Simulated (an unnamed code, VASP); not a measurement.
# Al2O3 (amorphous Al2O3 at 3.05 g/cm^3): VASP beside the unnamed code

Aim: how closely do two programs agree when they are given the same cell, functional and k mesh? Of the first pair: The structure shown is the start of the unnamed-code relaxation below; VASP solves that cell, so the two are compared at the walk's first step.

Main program and level: unnamed code; plane waves, with VASP 6.6.1 beside it; PBE.

## 1. The structure

The cell holds 90 atoms: 36 Al and 54 O. Cell: a = 10.161 Å, b = 9.865 Å, c = 9.858 Å, α = 90.3°, β = 89.5°, γ = 90.1°. As first built, before any earlier steps moved the atoms or strained the cell (in the runner's words): 90 atoms (36 Al, 54 O) placed at random at 3.05 g/cm^3, melted at 5000 K for 10 ps at fixed volume with the Morse and Coulomb pair potential with partial charges (Pedone, Malavasi, Menziani, Cormack and Segre, J. Phys. Chem. B 110, 11780 (2006)). Quenched from 5000 K to 300 K at 50 K/ps and fixed volume, held 5 ps, then minimised at fixed cell.

## 2. The unnamed code: relaxation, PBE

The unnamed code runs on its default PAW (the set named soft_2) files.

The two programs are compared at the cell with which this relaxation starts, whose forces are those of its first step.

File input.yaml:

```yaml
crystal:
  lattice:
    - [10.16063, -0.00766, 0.04678]
    - [-0.00758, 9.86496, -0.02896]
    - [0.04631, -0.02896, 9.85776]
  atoms:
    - { symbol: Al, position: [0.94393, 0.50291, 0.52227] }
    - { symbol: Al, position: [0.37802, 0.64531, 0.55894] }
    - { symbol: Al, position: [0.47978, 0.48895, 0.06729] }
    - { symbol: Al, position: [0.16952, 0.17463, 0.34999] }
    - { symbol: Al, position: [0.02448, 0.99552, 0.09543] }
    - { symbol: Al, position: [0.73728, 0.39813, 0.90714] }
    - { symbol: Al, position: [0.08256, 0.95026, 0.53867] }
    - { symbol: Al, position: [0.47847, 0.08633, 0.92208] }
    - { symbol: Al, position: [0.24847, 0.74045, 0.0749] }
    - { symbol: Al, position: [0.2696, 0.50104, 0.30953] }
    - { symbol: Al, position: [0.07867, 0.30518, 0.12615] }
    - { symbol: Al, position: [0.64994, 0.16578, 0.40222] }
    - { symbol: Al, position: [0.9317, 0.73563, 0.70982] }
    - { symbol: Al, position: [0.02308, 0.35597, 0.80374] }
    - { symbol: Al, position: [0.28668, 0.30529, 0.88365] }
    - { symbol: Al, position: [0.72286, 0.80927, 0.91232] }
    - { symbol: Al, position: [0.75828, 0.72508, 0.22971] }
    - { symbol: Al, position: [0.23443, 0.38247, 0.60944] }
    - { symbol: Al, position: [0.54078, 0.29448, 0.67552] }
    - { symbol: Al, position: [0.26575, 0.85075, 0.31931] }
    - { symbol: Al, position: [0.02303, 0.73002, 0.29186] }
    - { symbol: Al, position: [0.53327, 0.88134, 0.4548] }
    - { symbol: Al, position: [0.32562, 0.08386, 0.54685] }
    - { symbol: Al, position: [0.54273, 0.90752, 0.17642] }
    - { symbol: Al, position: [0.60581, 0.98454, 0.71016] }
    - { symbol: Al, position: [0.82016, 0.39664, 0.27916] }
    - { symbol: Al, position: [0.80982, 0.9177, 0.49344] }
    - { symbol: Al, position: [0.95494, 0.60433, 0.99473] }
    - { symbol: Al, position: [0.87498, 0.08534, 0.87696] }
    - { symbol: Al, position: [0.9185, 0.21531, 0.55483] }
    - { symbol: Al, position: [0.5673, 0.57998, 0.35403] }
    - { symbol: Al, position: [0.44459, 0.74498, 0.86317] }
    - { symbol: Al, position: [0.19806, 0.63355, 0.81569] }
    - { symbol: Al, position: [0.66334, 0.58698, 0.67346] }
    - { symbol: Al, position: [0.7245, 0.14471, 0.10042] }
    - { symbol: Al, position: [0.20277, 0.98154, 0.84097] }
    - { symbol: O, position: [0.37178, 0.31322, 0.71231] }
    - { symbol: O, position: [0.50269, 0.91566, 0.85145] }
    - { symbol: O, position: [0.03487, 0.11107, 0.46594] }
    - { symbol: O, position: [0.90936, 0.67924, 0.14871] }
    - { symbol: O, position: [0.85583, 0.02915, 0.07225] }
    - { symbol: O, position: [0.93487, 0.39334, 0.14871] }
    - { symbol: O, position: [0.44384, 0.5021, 0.25488] }
    - { symbol: O, position: [0.08773, 0.68009, 0.69332] }
    - { symbol: O, position: [0.72593, 0.54763, 0.29771] }
    - { symbol: O, position: [0.77086, 0.22781, 0.94929] }
    - { symbol: O, position: [0.57194, 0.15331, 0.78225] }
    - { symbol: O, position: [0.11398, 0.28901, 0.95019] }
    - { symbol: O, position: [0.64666, 0.4792, 0.0316] }
    - { symbol: O, position: [0.8309, 0.61058, 0.62155] }
    - { symbol: O, position: [0.58369, 0.00894, 0.3319] }
    - { symbol: O, position: [0.20611, 0.99666, 0.65838] }
    - { symbol: O, position: [0.11676, 0.82883, 0.41647] }
    - { symbol: O, position: [0.37993, 0.78851, 0.45536] }
    - { symbol: O, position: [0.4759, 0.00973, 0.5816] }
    - { symbol: O, position: [0.37344, 0.86444, 0.16901] }
    - { symbol: O, position: [0.93458, 0.89096, 0.61561] }
    - { symbol: O, position: [0.40035, 0.34719, 0.00378] }
    - { symbol: O, position: [0.12751, 0.61962, 0.98384] }
    - { symbol: O, position: [0.28157, 0.51433, 0.49252] }
    - { symbol: O, position: [0.19194, 0.34741, 0.26043] }
    - { symbol: O, position: [0.72012, 0.24239, 0.25212] }
    - { symbol: O, position: [0.19185, 0.44604, 0.78502] }
    - { symbol: O, position: [0.65389, 0.41936, 0.74379] }
    - { symbol: O, position: [0.85485, 0.83035, 0.34411] }
    - { symbol: O, position: [0.77943, 0.09785, 0.50765] }
    - { symbol: O, position: [0.35905, 0.65554, 0.73226] }
    - { symbol: O, position: [0.40154, 0.64185, 0.00648] }
    - { symbol: O, position: [0.25376, 0.24055, 0.50115] }
    - { symbol: O, position: [0.27747, 0.02888, 0.37773] }
    - { symbol: O, position: [0.00646, 0.57688, 0.38264] }
    - { symbol: O, position: [0.26044, 0.82047, 0.89902] }
    - { symbol: O, position: [0.54603, 0.58685, 0.5364] }
    - { symbol: O, position: [0.93035, 0.20082, 0.74122] }
    - { symbol: O, position: [0.90231, 0.46584, 0.88052] }
    - { symbol: O, position: [0.87849, 0.73284, 0.88297] }
    - { symbol: O, position: [0.85524, 0.35676, 0.45532] }
    - { symbol: O, position: [0.0428, 0.37881, 0.61135] }
    - { symbol: O, position: [0.30987, 0.11372, 0.89652] }
    - { symbol: O, position: [0.0433, 0.008, 0.91057] }
    - { symbol: O, position: [0.75445, 0.96282, 0.81759] }
    - { symbol: O, position: [0.11168, 0.85537, 0.15669] }
    - { symbol: O, position: [0.56699, 0.06691, 0.07431] }
    - { symbol: O, position: [0.67105, 0.80901, 0.08531] }
    - { symbol: O, position: [0.56178, 0.27647, 0.50174] }
    - { symbol: O, position: [0.61785, 0.69619, 0.81175] }
    - { symbol: O, position: [0.59093, 0.75864, 0.31604] }
    - { symbol: O, position: [0.66415, 0.85942, 0.57581] }
    - { symbol: O, position: [0.22238, 0.66047, 0.2443] }
    - { symbol: O, position: [0.08446, 0.13525, 0.19042] }
kpoints:
  mp_grid: { grid: [1, 1, 1] }
hamiltonian:
  xc: pbe
scf:
  occupations: { method: fixed }
output:
  forces: true
  eigenvalues: true
  stress: true
relax:
  f_tol: 0.05
  max_steps: 70
```

The run is started by

```bash
$ dft run input.yaml --threads 4 --pin off --max-ram 8192MiB --backend cpu --events-out ev --progress --plain --runs-dir out
```

Numbers of over 12 decimals in the logs are rounded to 6 here.

The program printed:

```text
Warning: output.stress: scf.convergence.dr2_threshold = 1e-7 eV (the SCF's general default) is looser than the 9e-9 eV advised for a printed stress (1e-10 eV for each atom of the cell: 90). What an SCF threshold leaves in a stress goes as its square root, and in the free energy as the threshold itself, and one threshold admits the most on a small cell: [figures from the program's tests cut] Every solve of this run an [...]
Engine: dft, x86_64-unknown-linux-gnu
Pseudopotentials: kind: paw
Pseudopotential: Al, paw, valence charge 3, recommended cutoff 420 eV (normal), Al.paw
Pseudopotential: O, paw, valence charge 6, recommended cutoff 420 eV (normal), O.paw
Functional definition: PBE
  parameter kappa = 0.804
  parameter beta = 0.066725
  exchange = pbe_x(kappa = kappa, mu = beta*pi^2/3)
  correlation = pbe_c(beta = beta)
Crystal: 90 atoms, lattice volume = 988.054 Å³
Basis set: ecut = 420 eV, 19315 PW (Γ), exchange–correlation on 144×144×144 points (8 copies of the dense FFT grid, shifted against one another)
Bands: 306, of which v1, the nominal top of the filled ones, is band 216 counted from 1 (215 counted from 0)
Symmetry: 1 space group operations
Space group: P1 (ITA 1), of the structure as read, at distance tolerance 1.0e-4 Å
k-points: 1
Non-local potential: Al, projectors of the file, l = 0: 2, l = 1: 2, l = 2: 1
Non-local potential: O, projectors of the file, l = 0: 2, l = 1: 2, l = 2: 1
PAW form: soft (Blöchl's): semilocal exchange-correlation on the pseudo side does not see the compensation charge
PAW one-centre angular grid: Al, 110 points (default); XC on 64 Gauss nodes
PAW one-centre angular grid: O, 110 points (default); XC on 64 Gauss nodes
Initial density: superposition of atomic densities (neutral atoms: chi_scale 0, normalization atom), corrected by the library's trained network
Initial wavefunctions: pseudopotential atomic-orbital guess
Functional: x = pbe(κ = 0.804, μ = 0.219515), c = pbe(β = 0.066725)
SCF iter   1: F=—  HF=-50116.821129 eV  |F-HF|=—  |Δ(HF+E_count)|=         —  Δρ=2.40e-3  dr2=7.35e-2  ethr=1.77e-3  ⟨swp⟩=5.0  Hψ=1094  notcnv=0  defer=88
preconditioner: auto → Resta (q_TF=auto, 2.377 Å⁻¹)  ε∞=3.4  [insulator: Δε(μ)=3.642 eV  Ē_g=15.730 eV  n_scr=240 (ndim 8)  ℏωp=24.6 eV  f_vac=0.027  ε∞_Penn≈3.4]
SCF iter   2: F=—  HF=-50116.818337 eV  |F-HF|=—  |Δ(HF+E_count)|=   2.79e-3  Δρ=1.31e-3  dr2=1.73e-2  ethr=1.70e-5  ⟨swp⟩=2.0  Hψ=570  notcnv=0  defer=88
SCF iter   3: F=—  HF=-50116.822480 eV  |F-HF|=—  |Δ(HF+E_count)|=   4.14e-3  Δρ=5.55e-4  dr2=4.77e-3  ethr=4.00e-6  ⟨swp⟩=2.0  Hψ=388  notcnv=0  defer=88
SCF iter   4: F=—  HF=-50116.822716 eV  |F-HF|=—  |Δ(HF+E_count)|=   2.36e-4  Δρ=1.60e-4  dr2=2.44e-4  ethr=1.10e-6  ⟨swp⟩=2.0  Hψ=390  notcnv=0  defer=88
SCF iter   5: F=—  HF=-50116.822829 eV  |F-HF|=—  |Δ(HF+E_count)|=   1.13e-4  Δρ=1.06e-4  dr2=8.80e-5  ethr=5.66e-8  ⟨swp⟩=2.0  Hψ=397  notcnv=0  defer=88
SCF iter   6: F=-50116.822832 eV  HF=-50116.822829 eV  |F-HF|=3.80e-6  |Δ(HF+E_count)|=   9.50e-7  Δρ=2.40e-5  dr2=5.67e-6  ethr=1.45e-8  ⟨swp⟩=17.0  Hψ=1947  notcnv=0
SCF 1 converged in 6 iterations: F = -50116.822832 eV  dr2 = 5.67e-6
  greatest PAW one-centre occupation: 0.863 electrons in one spin orbital (limit 2), on the O atom at site 43 (counted from 0), in its partial waves of l = 0
relax step   1: F+E_penalty+E_count = -50116.82283232 eV  Δ(F+E_penalty+E_count) = +0.000e0 eV  max|allowed force component| = 2.588e-1 eV/Å  Δτ_max = 0.0000 Å  (6 SCF iters, dr2 threshold 6.25e-5 eV, accepted)
Initial density: handed on by an earlier stage of this run
Initial wavefunctions: those handed on with the density
iter 1 solved again at ethr=1.25e-6 eV; its pass at ethr=3.10e-3 eV (dr2=5.39e-3 eV) is discarded
SCF iter   1: F=—  HF=-50116.843901 eV  |F-HF|=—  |Δ(HF+E_count)|=         —  Δρ=8.12e-4  dr2=5.72e-3  ethr=1.25e-6  ⟨swp⟩=3.0  Hψ=867  notcnv=0  defer=88
preconditioner: auto → Resta (q_TF=auto, 2.377 Å⁻¹)  ε∞=3.4  [insulator: Δε(μ)=3.525 eV  Ē_g=15.687 eV  n_scr=240 (ndim 8)  ℏωp=24.6 eV  f_vac=0.029  ε∞_Penn≈3.4]
[...]
--- Relaxed structure (3 steps of the walk, 3 accepted, 0 SCFs on fresh bases) ---
  F+E_penalty+E_count = -50116.86125321 eV   max|allowed force component| = 4.868e-2 eV/Å
  atoms:
    - { symbol: Al, position: [0.943900, 0.502562, 0.521995] }
    - { symbol: Al, position: [0.376497, 0.645929, 0.559546] }
    - { symbol: Al, position: [0.479622, 0.489050, 0.068513] }
    - { symbol: Al, position: [0.169752, 0.174914, 0.349284] }
    - { symbol: Al, position: [0.024455, 0.995219, 0.095419] }
    - { symbol: Al, position: [0.736928, 0.398327, 0.907600] }
    - { symbol: Al, position: [0.083350, 0.950727, 0.538165] }
    - { symbol: Al, position: [0.479674, 0.086427, 0.921458] }
    - { symbol: Al, position: [0.248422, 0.740419, 0.075132] }
    - { symbol: Al, position: [0.267137, 0.501386, 0.310498] }
    - { symbol: Al, position: [0.078628, 0.304614, 0.125353] }
    - { symbol: Al, position: [0.648760, 0.166053, 0.402162] }
    - { symbol: Al, position: [0.932416, 0.735995, 0.709375] }
    - { symbol: Al, position: [0.022548, 0.355654, 0.803393] }
    - { symbol: Al, position: [0.286609, 0.304794, 0.883790] }
    - { symbol: Al, position: [0.723611, 0.809890, 0.912518] }
    - { symbol: Al, position: [0.757491, 0.724922, 0.229343] }
    - { symbol: Al, position: [0.234142, 0.382299, 0.609510] }
    - { symbol: Al, position: [0.541439, 0.294018, 0.675226] }
    - { symbol: Al, position: [0.265343, 0.851292, 0.318860] }
    - { symbol: Al, position: [0.023166, 0.729343, 0.291579] }
    - { symbol: Al, position: [0.533159, 0.881247, 0.454816] }
    - { symbol: Al, position: [0.326537, 0.085503, 0.546363] }
    - { symbol: Al, position: [0.542750, 0.908099, 0.176329] }
[...]
- { symbol: Al, position: [0.875236, 0.085924, 0.877288] }
    - { symbol: Al, position: [0.917847, 0.215351, 0.555089] }
    - { symbol: Al, position: [0.566297, 0.580212, 0.354858] }
    - { symbol: Al, position: [0.445328, 0.745121, 0.863962] }
    - { symbol: Al, position: [0.198936, 0.632787, 0.816401] }
    - { symbol: Al, position: [0.663017, 0.586857, 0.673875] }
    - { symbol: Al, position: [0.724131, 0.145713, 0.101235] }
    - { symbol: Al, position: [0.203302, 0.981109, 0.840303] }
    - { symbol: O, position: [0.371348, 0.311989, 0.712572] }
    - { symbol: O, position: [0.503947, 0.915779, 0.851353] }
    - { symbol: O, position: [0.034419, 0.111036, 0.465208] }
    - { symbol: O, position: [0.909230, 0.678306, 0.148488] }
    - { symbol: O, position: [0.854728, 0.028710, 0.072793] }
    - { symbol: O, position: [0.934185, 0.393877, 0.147387] }
    - { symbol: O, position: [0.442619, 0.501577, 0.255577] }
    - { symbol: O, position: [0.089620, 0.679893, 0.692452] }
    - { symbol: O, position: [0.725846, 0.548025, 0.298220] }
    - { symbol: O, position: [0.771188, 0.228349, 0.950045] }
    - { symbol: O, position: [0.574054, 0.153193, 0.781666] }
    - { symbol: O, position: [0.113015, 0.287602, 0.949695] }
    - { symbol: O, position: [0.647991, 0.480420, 0.032903] }
    - { symbol: O, position: [0.831344, 0.610813, 0.621123] }
    - { symbol: O, position: [0.583881, 0.00867039, 0.331718] }
    - { symbol: O, position: [0.207105, 0.997337, 0.658109] }
    - { symbol: O, position: [0.116312, 0.828611, 0.416669] }
    - { symbol: O, position: [0.378651, 0.789080, 0.456265] }
    - { symbol: O, position: [0.477531, 0.010699, 0.581265] }
    - { symbol: O, position: [0.372709, 0.864796, 0.168397] }
    - { symbol: O, position: [0.935035, 0.891152, 0.615640] }
    - { symbol: O, position: [0.400788, 0.346860, 0.00426891] }
    - { symbol: O, position: [0.128551, 0.618441, 0.984453] }
    - { symbol: O, position: [0.279752, 0.514788, 0.493127] }
[...]
- { symbol: O, position: [0.566059, 0.067569, 0.074905] }
    - { symbol: O, position: [0.670577, 0.809160, 0.085006] }
    - { symbol: O, position: [0.560035, 0.277091, 0.501298] }
    - { symbol: O, position: [0.618787, 0.695805, 0.812399] }
    - { symbol: O, position: [0.589958, 0.758608, 0.315815] }
    - { symbol: O, position: [0.664535, 0.857457, 0.575881] }
    - { symbol: O, position: [0.221336, 0.660791, 0.244480] }
    - { symbol: O, position: [0.084693, 0.135013, 0.189835] }
```

The job ended after 29 s (4 threads of Intel Xeon Platinum 8488C (Sapphire Rapids), shared host; peak memory 1.3 GiB).

(Part 1 of 4 ends here.)

[Lines on the potential files, build, host, timing and source positions are cut from VASP's logs without a mark.]

[Logs are printed without paths, hosts, clocks, repeated set-up lines and the standing remarks that a program may print on its own settings, such as how far it seeks lower states.]

[Hosts, paths, dates, database ids (printed as entryN), source tags and the programs' standing remarks are cut or masked in the printed files.]

[VASP runs that did not converge can be left out without a line of their own.]
